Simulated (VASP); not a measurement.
# EuNi2As2 (I4/mmm) in VASP: single point with PBE+U

Aim: the single point of EuNi2As2 with PBE+U.

Program: VASP 6.6.1. These are calculated values, not measurements. Logs are shortened: lines on timing, memory, paths and dates and some standing lists are left out, and cuts for length are marked.

## 1. The crystal as given

The structure is tetragonal, space group I4/mmm (No. 139). The conventional cell has a = 4.087 Å, b = 4.087 Å, c = 10.127 Å, α = 90.00°, β = 90.00°, γ = 90.00°. Eu (site symmetry 4/mmm) is surrounded by 8 As at 3.20 Å and 8 Ni at 3.25 Å. Around Ni (site symmetry -4m2) lie 4 As at 2.35 Å. As (site symmetry 4mm) has 4 Ni at 2.35 Å as nearest neighbours.

The cell is a database's computed one.

## 2. Single point, PBE+U, collinear spin, typed start

Contents of INCAR:

```
ALGO     = Fast           # electronic algorithm
EDIFF    = 1E-7           # SCF threshold, eV
ENCUT    = 520            # plane-wave cutoff, eV
GGA      = PE             # functional
ISIF     = 2              # what is computed and relaxed
ISMEAR   = 0              # smearing method
ISPIN    = 2              # spin polarisation
LASPH    = T              # aspherical terms in the spheres
LCHARG   = F              # write CHGCAR
LDAU     = T              # DFT+U
LDAUJ    = 0 0 0        
LDAUL    = 3 -1 -1        # shell
LDAUPRINT= 1            
LDAUTYPE = 2            
LDAUU    = 6 0 0          # U, eV
LMAXMIX  = 6              # l up to which the mixer works
LORBIT   = 11             # projections on sites
LREAL    = F              # projectors in reciprocal space
LWAVE    = F              # write WAVECAR
MAGMOM   = 7 0.8 0.8 0 0  # initial moments
NBANDS   = 36             # bands
NELM     = 150            # most SCF steps
PREC     = Accurate       # precision mode
SIGMA    = 0.05           # smearing width, eV
```

Contents of KPOINTS:

```
k-points
0
Gamma
  6 6 6
```

Contents of POSCAR:

```
EuNi2As2
1.0
   -2.0437191904      2.0437191904      5.0633895075
    2.0437191904     -2.0437191904      5.0633895075
    2.0437191904      2.0437191904     -5.0633895075
Eu Ni As
1 2 2
Direct
    0.0000000000      0.0000000000      0.0000000000
    0.7500000000      0.2500000000      0.5000000000
    0.2500000000      0.7500000000      0.5000000000
    0.6354033900      0.6354033900      0.0000000000
    0.3645966100      0.3645966100      0.0000000000
```

Potentials or basis: VASP PAW PBE potentials, release 64 (Eu, Ni, As).

The run is started by

```bash
$ cat potpaw_PBE.64/Eu/POTCAR potpaw_PBE.64/Ni/POTCAR potpaw_PBE.64/As/POTCAR > POTCAR
$ mpirun -np 1 vasp_std > vasp.out
```

OUTCAR:

```text
EDIFF = 1E-7
   ENCUT = 520
   GGA = PE
   ISIF = 2
   ISMEAR = 0
   ISPIN = 2
   LASPH = T
   LORBIT = 11
   LREAL = F
   NELM = 150
   PREC = Accurate

 ion  position               nearest neighbor table
   1  0.000  0.000  0.000-   4 3.20   4 3.20   4 3.20   5 3.20   4 3.20   5 3.20   5 3.20   5 3.20
                             2 3.25   3 3.25   2 3.25   3 3.25   2 3.25   2 3.25   3 3.25   3 3.25
   2  0.750  0.250  0.500-   5 2.35   4 2.35   5 2.35   4 2.35   3 2.89   3 2.89   3 2.89   3 2.89
                             1 3.25   1 3.25   1 3.25   1 3.25
   3  0.250  0.750  0.500-   5 2.35   4 2.35   5 2.35   4 2.35   2 2.89   2 2.89   2 2.89   2 2.89
                             1 3.25   1 3.25   1 3.25   1 3.25
   4  0.635  0.635  0.000-   3 2.35   2 2.35   2 2.35   3 2.35   5 2.74   1 3.20   1 3.20   1 3.20
                             1 3.20
   5  0.365  0.365  0.000-   2 2.35   3 2.35   3 2.35   2 2.35   4 2.74   1 3.20   1 3.20   1 3.20
                             1 3.20

  LATTYP: Found a body centered tetragonal cell.
 ALAT       =     4.0874383808
 C/A-ratio  =     2.4775368022

  Lattice vectors:

 A1 = (  -2.0437191904,   2.0437191904,   5.0633895075)
 A2 = (   2.0437191904,  -2.0437191904,   5.0633895075)
 A3 = (   2.0437191904,   2.0437191904,  -5.0633895075)

Analysis of symmetry for initial positions (statically):
=====================================================================
 Subroutine PRICEL returns:
 Original cell was already a primitive cell.

 Routine SETGRP: Setting up the symmetry group for a
 body centered tetragonal supercell.

 Subroutine GETGRP returns: Found 16 space group operations
 (whereof 16 operations were pure point group operations)
 out of a pool of 16 trial point group operations.

The static configuration has the point symmetry D_4h.

Analysis of symmetry for dynamics (positions and initial velocities):
=====================================================================
 Subroutine PRICEL returns:
 Original cell was already a primitive cell.

 Routine SETGRP: Setting up the symmetry group for a
 body centered tetragonal supercell.

 Subroutine GETGRP returns: Found 16 space group operations
 (whereof 16 operations were pure point group operations)
 out of a pool of 16 trial point group operations.

The dynamic configuration has the point symmetry D_4h.

Analysis of structural, dynamic, and magnetic symmetry:
=====================================================================
 Subroutine PRICEL returns:
 Original cell was already a primitive cell.

 Routine SETGRP: Setting up the symmetry group for a
 body centered tetragonal supercell.

 Subroutine GETGRP returns: Found 16 space group operations
 (whereof 16 operations were pure point group operations)
 out of a pool of 16 trial point group operations.

The overall configuration has the point symmetry D_4h.

 Subroutine INISYM returns: Found 16 space group operations
 (whereof 16 operations are pure point group operations),
 and found     1 'primitive' translations
[... 154 lines left out ...]
  0.0000  0.0000  0.0000  0.9719 -0.0000  0.0000 -0.0000
 -0.0000  0.0000  0.0000 -0.0000  0.9707  0.0000 -0.0056
 -0.0000 -0.0000  0.0000  0.0000  0.0000  0.9683 -0.0000
 -0.0000 -0.0000  0.0000 -0.0000 -0.0056 -0.0000  0.9682

spin component  2

  0.0012 -0.0000 -0.0003  0.0000 -0.0000  0.0000  0.0000
 -0.0000  0.0021  0.0000 -0.0000  0.0000  0.0000  0.0000
 -0.0003  0.0000  0.0014 -0.0000 -0.0000 -0.0000  0.0000
  0.0000 -0.0000 -0.0000  0.0015 -0.0000 -0.0000  0.0000
 -0.0000  0.0000 -0.0000 -0.0000  0.0014  0.0000  0.0003
  0.0000  0.0000 -0.0000 -0.0000  0.0000  0.0016  0.0000
  0.0000  0.0000  0.0000  0.0000  0.0003  0.0000  0.0012

 occupancies and eigenvectors

  o =  0.0010  v =  0.0000  0.0000  0.0000  0.0000  0.0000  0.0000  0.0000  0.0010  0.0000  0.0007  0.0000  0.5375  0.0000 -0.8433      0.0000  0.0000  0.0000  0.0000  0.0000  0.0000  0.0000  0.0000  0.0000  0.0000  0.0000  0.0000  0.0000  0.0000
  o =  0.0010  v =  0.0000  0.0000  0.0000  0.0000  0.0000  0.0000  0.0000  0.8433  0.0000  0.5375  0.0000 -0.0007 -0.0000  0.0010      0.0000  0.0000  0.0000  0.0000  0.0000  0.0000  0.0000  0.0000  0.0000  0.0000  0.0000  0.0000  0.0000  0.0000
  o =  0.0015  v =  0.0000  0.0000  0.0000  0.0000  0.0000  0.0000  0.0000 -0.0000 -0.0000  0.0000  1.0000  0.0000  0.0000  0.0000      0.0000  0.0000  0.0000  0.0000  0.0000  0.0000  0.0000  0.0000  0.0000  0.0000  0.0000  0.0000  0.0000  0.0000
  o =  0.0015  v =  0.0000  0.0000  0.0000  0.0000  0.0000  0.0000  0.0000  0.0002  0.0000 -0.0004  0.0000 -0.8433  0.0000 -0.5375      0.0000  0.0000  0.0000  0.0000  0.0000  0.0000  0.0000  0.0000  0.0000  0.0000  0.0000  0.0000  0.0000  0.0000
  o =  0.0015  v =  0.0000  0.0000  0.0000  0.0000  0.0000  0.0000  0.0000  0.5375  0.0000 -0.8433  0.0000  0.0004 -0.0000  0.0002      0.0000  0.0000  0.0000  0.0000  0.0000  0.0000  0.0000  0.0000  0.0000  0.0000  0.0000  0.0000  0.0000  0.0000
  o =  0.0016  v =  0.0000  0.0000  0.0000  0.0000  0.0000  0.0000  0.0000 -0.0000  0.0000  0.0000  0.0000 -0.0000 -1.0000 -0.0000      0.0000  0.0000  0.0000  0.0000  0.0000  0.0000  0.0000  0.0000  0.0000  0.0000  0.0000  0.0000  0.0000  0.0000
  o =  0.0021  v =  0.0000  0.0000  0.0000  0.0000  0.0000  0.0000  0.0000  0.0000 -1.0000 -0.0000 -0.0000 -0.0000 -0.0000 -0.0000      0.0000  0.0000  0.0000  0.0000  0.0000  0.0000  0.0000  0.0000  0.0000  0.0000  0.0000  0.0000  0.0000  0.0000
  o =  0.9522  v =  0.0000 -1.0000 -0.0000 -0.0000  0.0000 -0.0000  0.0000  0.0000  0.0000  0.0000  0.0000  0.0000  0.0000  0.0000      0.0000  0.0000  0.0000  0.0000  0.0000  0.0000  0.0000  0.0000  0.0000  0.0000  0.0000  0.0000  0.0000  0.0000
  o =  0.9637  v =  0.7822  0.0000 -0.6230 -0.0000  0.0002  0.0000  0.0002  0.0000  0.0000  0.0000  0.0000  0.0000  0.0000  0.0000      0.0000  0.0000  0.0000  0.0000  0.0000  0.0000  0.0000  0.0000  0.0000  0.0000  0.0000  0.0000  0.0000  0.0000
  o =  0.9637  v =  0.0002 -0.0000 -0.0002  0.0000 -0.6230 -0.0000 -0.7822  0.0000  0.0000  0.0000  0.0000  0.0000  0.0000  0.0000      0.0000  0.0000  0.0000  0.0000  0.0000  0.0000  0.0000  0.0000  0.0000  0.0000  0.0000  0.0000  0.0000  0.0000
  o =  0.9683  v =  0.0000  0.0000 -0.0000 -0.0000  0.0000 -1.0000  0.0000  0.0000  0.0000  0.0000  0.0000  0.0000  0.0000  0.0000      0.0000  0.0000  0.0000  0.0000  0.0000  0.0000  0.0000  0.0000  0.0000  0.0000  0.0000  0.0000  0.0000  0.0000
  o =  0.9719  v = -0.0000 -0.0000 -0.0000  1.0000  0.0000 -0.0000  0.0000  0.0000  0.0000  0.0000  0.0000  0.0000  0.0000  0.0000      0.0000  0.0000  0.0000  0.0000  0.0000  0.0000  0.0000  0.0000  0.0000  0.0000  0.0000  0.0000  0.0000  0.0000
  o =  0.9752  v = -0.6230  0.0000 -0.7822 -0.0000 -0.0001 -0.0000  0.0001  0.0000  0.0000  0.0000  0.0000  0.0000  0.0000  0.0000      0.0000  0.0000  0.0000  0.0000  0.0000  0.0000  0.0000  0.0000  0.0000  0.0000  0.0000  0.0000  0.0000  0.0000
  o =  0.9752  v = -0.0001  0.0000 -0.0001 -0.0000  0.7822  0.0000 -0.6230  0.0000  0.0000  0.0000  0.0000  0.0000  0.0000  0.0000      0.0000  0.0000  0.0000  0.0000  0.0000  0.0000  0.0000  0.0000  0.0000  0.0000  0.0000  0.0000  0.0000  0.0000

 number of electron      46.9999995 magnetization       6.9584299

 Free energy of the ion-electron system (eV)
  ---------------------------------------------------
  ext. energy  EPLUGINS =         0.00000000
  ---------------------------------------------------
  free energy    TOTEN  =       -34.44722749 eV

  energy without entropy =      -34.44339626  energy(sigma->0) =      -34.44531188

 E-fermi :   6.5653     XC(G=0): -11.4049

 val. band max:        6.5582393357   @ k =   0.1667   0.1667  -0.0000
 cond. band min:       6.6016894741   @ k =  -0.1667   0.1667   0.1667
 fundamental gap:      0.0434501384
 Fermi energy:         6.5653477760

 spin component 1

 k-point     1 :       0.0000    0.0000    0.0000
  band No.  band energies     occupation
      1     -33.3591      1.00000
      2     -12.3638      1.00000
      3     -12.2976      1.00000
      4     -12.2976      1.00000
      5      -6.6535      1.00000
      6      -3.7879      1.00000
[... 1817 lines left out ...]
     34      15.7733      0.00000
     35      15.8758      0.00000

 [... further k-points ...]

 [bands above 35 left out]

------------------------ aborting loop because EDIFF is reached ----------------------------------------

  FORCE on cell =-STRESS in cart. coord.  units (eV):
  Direction    XX          YY          ZZ          XY          YZ          ZX
  --------------------------------------------------------------------------------------
  -------------------------------------------------------------------------------------
  Total        2.2520074      2.2520074      1.9420904      0.0000000     -0.0000000      0.0000000
  in kB       42.6517278     42.6517278     36.7820764      0.0000000     -0.0000000      0.0000000
  external PRESSURE =      40.6951773 kB  Pullay stress =       0.0000000 kB

 VOLUME and BASIS-vectors are now :
 -----------------------------------------------------------------------------
  energy-cutoff  :      520.00
  volume of cell :       84.59
      direct lattice vectors                 reciprocal lattice vectors
    -2.043719190  2.043719190  5.063389508     0.000000000  0.244652006  0.098748082
     2.043719190 -2.043719190  5.063389508     0.244652006  0.000000000  0.098748082
     2.043719190  2.043719190 -5.063389508     0.244652006  0.244652006  0.000000000

 POSITION                                       TOTAL-FORCE (eV/Angst)
 -----------------------------------------------------------------------------------
      0.00000      0.00000      0.00000        -0.000000     -0.000000     -0.000000
      0.00000      2.04372      2.53169        -0.000000     -0.000000      0.000000
      2.04372      0.00000      2.53169        -0.000000     -0.000000     -0.000000
      0.00000      0.00000      6.43459         0.000000      0.000000     -0.312087
      0.00000      0.00000      3.69219        -0.000000     -0.000000      0.312087
 -----------------------------------------------------------------------------------
    total drift:                                0.000000     -0.000000      0.000000

  FREE ENERGIE OF THE ION-ELECTRON SYSTEM (eV)
  ---------------------------------------------------
  free  energy   TOTEN  =       -34.4472274942 eV

  energy  without entropy=      -34.4433962640  energy(sigma->0) =      -34.44531188

 total charge

# of ion       s       p       d       f       tot
--------------------------------------------------
    1        2.030   5.776   0.344   6.772  14.923
    2        0.441   0.484   8.477   0.000   9.402
    3        0.441   0.484   8.477   0.000   9.402
    4        1.208   1.529   0.082   0.000   2.819
    5        1.208   1.529   0.082   0.000   2.819
--------------------------------------------------
tot          5.328   9.803  17.462   6.772  39.365

 magnetization (x)

# of ion       s       p       d       f       tot
--------------------------------------------------
    1       -0.015  -0.115   0.065   6.753   6.688
    2       -0.003  -0.001  -0.020   0.000  -0.024
    3       -0.003  -0.001  -0.020   0.000  -0.024
    4       -0.004  -0.016   0.002   0.000  -0.019
    5       -0.004  -0.016   0.002   0.000  -0.019
--------------------------------------------------
tot         -0.030  -0.149   0.029   6.753   6.603
```

It took 18 min on 1 thread of Intel Xeon Platinum 8559C (Emerald Rapids), shared host; peak memory 0.54 GiB.

Results:

```
Free energy                                           : -34.4472 eV
Pressure                                              : 4.1 GPa
Largest force                                         : 0.312 eV/Å
Band gap on the k mesh                                : none (metal or under the smearing width)
Net moment                                            : 6.96 μB per cell
Site moments                                          : Eu +6.69; Ni -0.02; As -0.02 μB
Valence electrons inside the program's atomic spheres : Eu 14.92; Ni 9.40; As 2.82
```

Forces in eV/Å, atoms in the order of the input:
```
Eu   0.000  0.000  0.000
Ni   0.000  0.000  0.000
Ni   0.000  0.000  0.000
As   0.000  0.000 -0.312
As   0.000  0.000  0.312
```

Stress tensor (GPa, compression positive):
```
4.27 0.00 0.00
0.00 4.27 0.00
0.00 0.00 3.68
```

Levels at points of the mesh, in eV from the Fermi level:
Spin up:
```tsv
k point	band 23	band 24	band 25	band 26	band 27	band 28	band 29	band 30	band 31	band 32
(0.00, 0.00, 0.00)	-1.03	-0.98	-0.94	-0.83	0.05	1.33	1.37	2.79	3.28	3.32
(0.50, 0.00, 0.00)	-1.02	-0.95	-0.91	-0.30	0.73	0.75	1.28	2.37	3.07	3.55
(0.50, 0.50, 0.00)	-1.04	-1.00	-0.99	-0.99	-0.68	-0.63	0.46	3.66	4.56	5.40
(0.50, 0.50, 0.50)	-0.84	-0.76	-0.76	-0.03	0.61	1.16	2.03	2.03	2.04	3.91
```
Spin down:
| k point | band 18 | band 19 | band 20 | band 21 | band 22 | band 23 |
| --- | --- | --- | --- | --- | --- | --- |
| (0.00, 0.00, 0.00) | -1.31 | -0.85 | 0.56 | 1.04 | 1.04 | 3.07 |
| (0.50, 0.00, 0.00) | -1.36 | -0.20 | 0.47 | 0.94 | 1.03 | 2.68 |
| (0.50, 0.50, 0.00) | -1.38 | -1.25 | -0.68 | -0.64 | 0.32 | 4.09 |
| (0.50, 0.50, 0.50) | -0.85 | 0.12 | 0.52 | 0.92 | 2.09 | 2.09 |

Eigenvalues of the final occupation matrices:
```
    site  spin  trace                         eigenvalues
site 1 f     1   6.77  0.95 0.96 0.96 0.97 0.97 0.98 0.98
site 1 f     2   0.01  0.00 0.00 0.00 0.00 0.00 0.00 0.00
```

Caveat: the k mesh is coarse (spacing up to 0.36 Å⁻¹), so the values aren't converged; spin-orbit coupling is left out, which moves the levels of the heavy elements. The state reached can hang on the start; a lower one may exist.
